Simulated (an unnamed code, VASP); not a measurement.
# Cross-check of Li2H2SO5 between VASP and the unnamed code, part 2 of 2

Wanted: the spread between two codes on one cell, functional and k mesh.  The structure shown is the end of the unnamed-code relaxation below.

VASP 6.6.1 and the unnamed code.

So far: Set-up; the unnamed code: relaxation, PBE with D3(BJ).

## (3) VASP: single point, PBE with D3(BJ)

Level of this step: PBE with D3(BJ); plane waves and PAW (S, O, Li_sv, H) (VASP).

The same cell, functional, mesh and smearing now go to VASP, with its own data sets and cutoff.

Lines of VASP's logs that name or quote its potential files are left out.

INCAR

```
SYSTEM = Li2H2SO5
PREC = Accurate
ENCUT = 650
EDIFF = 1E-06
NELM = 100
ISMEAR = -1
SIGMA = 0.05
LREAL = .FALSE.
ALGO = Normal
GGA = PE
IVDW = 12
NBANDS = 64
LORBIT = 11
LWAVE = .FALSE.
LCHARG = .FALSE.
KPAR = 2
NCORE = 2
ISIF = 2
```

POSCAR

```
Li2H2SO5
1.0
    5.4532984802      0.0000000000      0.0162481424
    0.0000000000      4.8125548390      0.0000000000
   -2.4162670511      0.0000000000      7.7735888484
S O Li H
2 10 4 4
Direct
    0.7104531834      0.5021446580      0.7923777825
    0.2895468166      0.0021446580      0.2076222175
    0.0849869936      0.9589378349      0.5887700113
    0.9150130064      0.4589378349      0.4112299887
    0.6824249943      0.1927810342      0.7913129176
    0.3175750057      0.6927810342      0.2086870824
    0.6079473850      0.6212652419      0.9288200690
    0.3920526150      0.1212652419      0.0711799310
    0.5569503464      0.6121896051      0.6210876709
    0.4430496536      0.1121896051      0.3789123291
    0.9832050431      0.5831016835      0.8246981917
    0.0167949569      0.0831016835      0.1753018083
    0.4409102329      0.9924616580      0.6047089835
    0.5590897671      0.4924616580      0.3952910165
    0.6973430447      0.0003221452      0.0086048703
    0.3026569553      0.5003221452      0.9913951297
    0.9932591117      0.1327079644      0.5449879417
    0.0067408883      0.6327079644      0.4550120583
    0.0262441567      0.8892881749      0.6841371172
    0.9737558433      0.3892881749      0.3158628828
```

KPOINTS

```
Automatic mesh
0
Gamma
3 3 2
0 0 0
```

The projector-augmented-wave data sets are S, O, Li_sv and H (PBE family, release 64).

The run is started by

```console
$ mpirun -np 4 vasp_std
```

Numbers of over 12 decimals in the logs are rounded to 6 here.

What it wrote:

```text
[banner, memory and clock lines left out]
running    4 mpi-ranks, on    1 nodes
 distrk:  each k-point on    2 cores,    2 groups
 distr:  one band on    2 cores,    1 groups

 POSCAR found type information on POSCAR S O LiH
 POSCAR found :  4 types and      20 ions
|                                                                             |
|               ----> ADVICE to this user running VASP <----                  |
|                                                                             |
|     You have a (more or less) 'large supercell' and for larger cells it     |
|     might be more efficient to use real-space projection operators.         |
|     Therefore, try LREAL= Auto in the INCAR file.                           |
|     Mind: For very accurate calculation, you might also keep the            |
|     reciprocal projection scheme (i.e. LREAL=.FALSE.).                      |
|                                                                             |

 LDA part: xc-table for (Slater+PW92), standard interpolation
 POSCAR, INCAR and KPOINTS ok, starting setup
 FFT: planning ... GRIDC
 FFT: planning ... GRID_SOFT
 FFT: planning ... GRID
 WAVECAR not read
 entering main loop
       N       E                     dE             d eps       ncg     rms          rms(c)
DAV:   1     0.771001329608E+03    0.77100E+03   -0.49795E+04  1024   0.163E+03
DAV:   2    -0.540759082000E+02   -0.82508E+03   -0.78679E+03  1216   0.387E+02
DAV:   3    -0.121466785193E+03   -0.67391E+02   -0.66999E+02  1392   0.111E+02
DAV:   4    -0.126469816434E+03   -0.50030E+01   -0.49794E+01  1912   0.227E+01
DAV:   5    -0.127016473663E+03   -0.54666E+00   -0.54652E+00  1424   0.469E+00    0.615E+01
DAV:   6    -0.111913376601E+03    0.15103E+02   -0.46015E+01  1184   0.278E+01    0.243E+01
DAV:   7    -0.112081638601E+03   -0.16826E+00   -0.37357E+00  1368   0.720E+00    0.138E+01
DAV:   8    -0.112063431765E+03    0.18207E-01   -0.23261E-01  1384   0.225E+00    0.365E+00
DAV:   9    -0.112071592276E+03   -0.81605E-02   -0.30548E-02  1296   0.804E-01    0.113E+00
DAV:  10    -0.112075582904E+03   -0.39906E-02   -0.52776E-03  1248   0.361E-01    0.274E-01
DAV:  11    -0.112076297155E+03   -0.71425E-03   -0.15608E-03  1496   0.176E-01    0.451E-02
DAV:  12    -0.112076380353E+03   -0.83198E-04   -0.20284E-04  1464   0.666E-02    0.534E-02
DAV:  13    -0.112076401528E+03   -0.21174E-04   -0.47579E-05  1224   0.369E-02    0.908E-03
DAV:  14    -0.112076403711E+03   -0.21832E-05   -0.85712E-06  1424   0.139E-02    0.448E-03
DAV:  15    -0.112076403773E+03   -0.62011E-07   -0.97349E-07   872   0.495E-03
   1 F= -.11432544E+03 E0= -.11432544E+03  d E =-.893101E-10
```

Parts of OUTCAR (step 3):

```text
ion  position               nearest neighbor table
   1  0.710  0.502  0.792-  11 1.48   9 1.50   5 1.50   7 1.50
   2  0.290  0.002  0.208-  12 1.48  10 1.50   6 1.50   8 1.50
   3  0.085  0.959  0.589-  19 0.98  17 0.99  13 1.91
   4  0.915  0.459  0.411-  20 0.98  18 0.99  14 1.91
   5  0.682  0.193  0.791-   1 1.50  13 1.95  15 1.98
   6  0.318  0.693  0.209-   2 1.50  14 1.95  16 1.98
   7  0.608  0.621  0.929-   1 1.50  15 1.95  16 1.97
   8  0.392  0.121  0.071-   2 1.50  16 1.95  15 1.97
   9  0.557  0.612  0.621-   1 1.50  13 1.93  14 1.93
  10  0.443  0.112  0.379-   2 1.50  14 1.93  13 1.93
  11  0.983  0.583  0.825-   1 1.48  16 1.91
  12  0.017  0.083  0.175-   2 1.48  15 1.91
  13  0.441  0.992  0.605-   3 1.91   9 1.93  10 1.93   5 1.95
  14  0.559  0.492  0.395-   4 1.91  10 1.93   9 1.93   6 1.95
  15  0.697  0.000  0.009-  12 1.91   7 1.95   8 1.97   5 1.98
  16  0.303  0.500  0.991-  11 1.91   8 1.95   7 1.97   6 1.98
  17  0.993  0.133  0.545-   3 0.99
  18  0.007  0.633  0.455-   4 0.99
  19  0.026  0.889  0.684-   3 0.98
  20  0.974  0.389  0.316-   4 0.98

  LATTYP: Found a simple monoclinic cell.
 ALAT       =     5.4533226859
 B/A-ratio  =     0.8824995542
 C/A-ratio  =     1.4927516392
 COS(beta)  =    -0.2939755283

 Subroutine GETGRP returns: Found  2 space group operations
 (whereof  1 operations were pure point group operations)

The static configuration has the point symmetry C_1 .
 The point group associated with its full space group is C_2 .

 Found      8 irreducible k-points:

   k-points           NKPTS =      8   k-points in BZ     NKDIM =      8   number of bands    NBANDS=     64

   dimension x,y,z NGX =    48 NGY =   40 NGZ =   70
   dimension x,y,z NGXF=    96 NGYF=   80 NGZF=  140

   ENCUT  =  650.0 eV  47.77 Ry    6.91 a.u.  11.34 10.00 16.92*2*pi/ulx,y,z

   NELECT =      88.0000    total number of electrons

 k-points in reciprocal lattice and weights: Automatic mesh
   0.00000000  0.00000000  0.00000000       0.056
   0.33333333  0.00000000 -0.00000000       0.111
   0.00000000  0.33333333  0.00000000       0.111
   0.33333333  0.33333333 -0.00000000       0.222
   0.00000000  0.00000000  0.50000000       0.056
   0.33333333  0.00000000  0.50000000       0.111
   0.00000000  0.33333333  0.50000000       0.111
   0.33333333  0.33333333  0.50000000       0.222

 average (electrostatic) potential at core
       1 -94.4760       2 -94.4760       3 -74.4344       4 -74.4344       5 -74.0792
       6 -74.0792       7 -74.0316       8 -74.0316       9 -74.0270      10 -74.0270
      11 -73.9614      12 -73.9614      13 -61.4311      14 -61.4311      15 -61.5334
      16 -61.5334      17 -37.8663      18 -37.8663      19 -37.9665      20 -37.9665

 E-fermi :   0.8645

 k-point     1 :       0.0000    0.0000    0.0000
  band No.  band energies     occupation
    ...
     40      -0.7332      2.00000
     41      -0.6408      2.00000
     42      -0.5620      2.00000
     43      -0.4398      2.00000
     44      -0.3327      2.00000
     45       5.5254      0.00000
     46       7.5921      0.00000
     47       8.5193      0.00000
     48       8.6465      0.00000
     49       8.6625      0.00000
    ...

 k-point     2 :       0.3333    0.0000   -0.0000
  band No.  band energies     occupation
    ...
     40      -0.7084      2.00000
     41      -0.6524      2.00000
     42      -0.5485      2.00000
     43      -0.4698      2.00000
     44      -0.3827      2.00000
     45       6.3365      0.00000
     46       7.7199      0.00000
     47       8.0733      0.00000
     48       8.4192      0.00000
     49       8.6216      0.00000
    ...

 k-point     3 :       0.0000    0.3333    0.0000
  band No.  band energies     occupation
    ...
     40      -0.5924      2.00000
     41      -0.5785      2.00000
     42      -0.4737      2.00000
     43      -0.3718      2.00000
     44      -0.3292      2.00000
     45       6.5394      0.00000
     46       7.6314      0.00000
     47       8.1642      0.00000
     48       8.4595      0.00000
     49       8.7016      0.00000
    ...

 Edisp (eV)   -2.24903

  Total      -1.57661    -1.45975    -1.45417     0.00000     0.00000    -0.03789
  in kB     -12.37020   -11.45326   -11.40948     0.00000     0.00000    -0.29730
  external pressure =      -11.74 kB  Pullay stress =        0.00 kB

  energy-cutoff  :      650.00
  volume of cell :      204.20
      direct lattice vectors                 reciprocal lattice vectors
     5.453298480  0.000000000  0.016248142     0.183205585  0.000000000  0.056945849
     0.000000000  4.812554839  0.000000000     0.000000000  0.207789840  0.000000000
    -2.416267051  0.000000000  7.773588848    -0.000382931  0.000000000  0.128521685

 POSITION                                       TOTAL-FORCE (eV/Angst)
 -----------------------------------------------------------------------------------
      1.95972      2.41660      6.17116         0.012519      0.012595     -0.029115
      1.07731      0.01032      1.61867        -0.012519      0.012595      0.029115
     -0.95917      4.61494      4.57824         0.037639     -0.019775     -0.018537
      3.99620      2.20866      3.21160        -0.037639     -0.019775      0.018537
      1.80944      0.92777      6.16243         0.022425      0.226514      0.005829
      1.22759      3.33405      1.62741        -0.022425      0.226514     -0.005829
      1.07104      2.98987      7.23014         0.130733     -0.088392     -0.157043
      1.96599      0.58360      0.55969        -0.130733     -0.088392      0.157043
      1.53650      2.94620      4.83713         0.069916     -0.089526      0.220891
      1.50053      0.53992      2.95271        -0.069916     -0.089526     -0.220891
      3.36902      2.80621      6.42684        -0.234891     -0.066189     -0.037391
     -0.33199      0.39993      1.36300         0.234891     -0.066189      0.037391
      0.94328      4.77628      4.70792        -0.005742     -0.001469     -0.003595
      2.09375      2.37000      3.08191         0.005742     -0.001469      0.003595
      3.78203      0.00155      0.07822        -0.006952      0.003391      0.000013
     -0.74500      2.40783      7.71162         0.006952      0.003391     -0.000013
      4.09970      0.63866      4.25265        -0.008766      0.095527     -0.069999
     -1.06267      3.04494      3.53719         0.008766      0.095527      0.069999
     -1.50994      4.27975      5.31863        -0.030776     -0.072676      0.086841
      4.54697      1.87347      2.47121         0.030776     -0.072676     -0.086841
 -----------------------------------------------------------------------------------
    total drift:                                0.000002      0.000244     -0.000005

  FREE ENERGIE OF THE ION-ELECTRON SYSTEM (eV)
  ---------------------------------------------------
  free  energy   TOTEN  =      -114.3254371935 eV

  energy  without entropy=     -114.3254371934  energy(sigma->0) =     -114.32543719

 total charge
# of ion       s       p       d       tot
------------------------------------------
    1        1.226   2.256   0.000   3.483
    2        1.226   2.256   0.000   3.483
    3        1.549   3.676   0.000   5.225
    4        1.549   3.676   0.000   5.225
    5        1.571   3.596   0.000   5.168
    6        1.571   3.596   0.000   5.168
    7        1.571   3.597   0.000   5.168
    8        1.571   3.597   0.000   5.168
    9        1.571   3.606   0.000   5.177
   10        1.571   3.606   0.000   5.177
   11        1.574   3.587   0.000   5.161
   12        1.574   3.587   0.000   5.161
   13        2.025   0.058   0.000   2.082
   14        2.025   0.058   0.000   2.082
   15        2.021   0.052   0.000   2.073
   16        2.021   0.052   0.000   2.073
   17        0.587   0.124   0.000   0.711
   18        0.587   0.124   0.000   0.711
   19        0.592   0.125   0.000   0.717
   20        0.592   0.125   0.000   0.717
--------------------------------------------------
tot         28.576  41.353   0.000  69.929

[... 3 further parts left out ...]
```

The run ends at a pressure of -1.17 GPa, with forces up to 0.25 eV/Å.

## (4) Differences

Known differences besides the PAW data sets themselves: the cutoff is 420 eV in the unnamed code and 650 eV in VASP; VASP leaves aspherical gradient terms in its spheres out (LASPH is not set), the unnamed code keeps them; the unnamed code's pressure holds a Pulay correction, VASP's none. Total energies have different zeros and are not compared.

The two programs side by side:

| quantity | unnamed code | VASP | difference |
| --- | --- | --- | --- |
| pressure (GPa) | -0.02 | -1.17 | +1.15 |
| gap on the k mesh (eV) | 5.876 | 5.855 | +0.021 |

Forces on 10 of the 20 atoms, picked by the larger force of the two programs (eV/Å; atoms numbered as in POSCAR):

| atom | unnamed code x, y, z | VASP x, y, z |
| --- | --- | --- |
| O5 | -0.001, 0.000, 0.000 | 0.022, 0.227, 0.006 |
| O6 | 0.001, 0.000, 0.000 | -0.022, 0.227, -0.006 |
| O7 | -0.003, 0.000, 0.005 | 0.131, -0.088, -0.157 |
| O8 | 0.003, 0.000, -0.005 | -0.131, -0.088, 0.157 |
| O9 | -0.001, -0.003, 0.008 | 0.070, -0.090, 0.221 |
| O10 | 0.001, -0.003, -0.008 | -0.070, -0.090, -0.221 |
| O11 | -0.003, -0.004, 0.003 | -0.235, -0.066, -0.037 |
| O12 | 0.003, -0.004, -0.003 | 0.235, -0.066, 0.037 |
| H17 | 0.009, 0.008, -0.008 | -0.009, 0.096, -0.070 |
| H18 | -0.009, 0.008, 0.008 | 0.009, 0.096, 0.070 |

The forces differ by 91 meV/Å r.m.s., which is 98.1 % of the r.m.s. force of 0.09 eV/Å (both taken over all components).

## (5) Further runs

The difference is large enough to ask for its cause, so further runs change the set-up of one program at a time, as the table lists.

| run | r.m.s. force difference (meV/Å) |
| --- | --- |
| as above | 91 |
| VASP with the data sets S_GW, O_GW, Li_sv_GW and H_GW and a cutoff of 700 eV | 68 |
| VASP with the data sets S_h, O_h, Li_sv and H_h and a cutoff of 1230 eV | 26 |

## (6) Outcome

```
r.m.s. force difference (single point, PBE with D3(BJ)) : 91 meV/Å
difference in pressure (single point, PBE with D3(BJ))  : 1.2 GPa
```

What this shows: The r.m.s. force difference is 91 meV/Å (single point, PBE with D3(BJ)), beyond the 12 meV/Å picked in this series as the mark of a large difference. Also far apart in the single point, PBE with D3(BJ) pair: the difference in pressure, 1.2 GPa. For single point, PBE with D3(BJ): with VASP with the data sets S_h, O_h, Li_sv and H_h and a cutoff of 1230 eV the r.m.s. force difference shrinks in size, from 91 to 26 meV/Å. How closely two codes agree says nothing of how well the functional describes the real material.

[Lines on the potential files, build, host, timing and source positions are cut from VASP's logs without a mark.]

[Logs are printed without paths, hosts, clocks, repeated set-up lines and the standing remarks that a program may print on its own settings, such as how far it seeks lower states.]

[Hosts, paths, dates, database ids (printed as entryN), source tags and the programs' standing remarks are cut or masked in the printed files.]
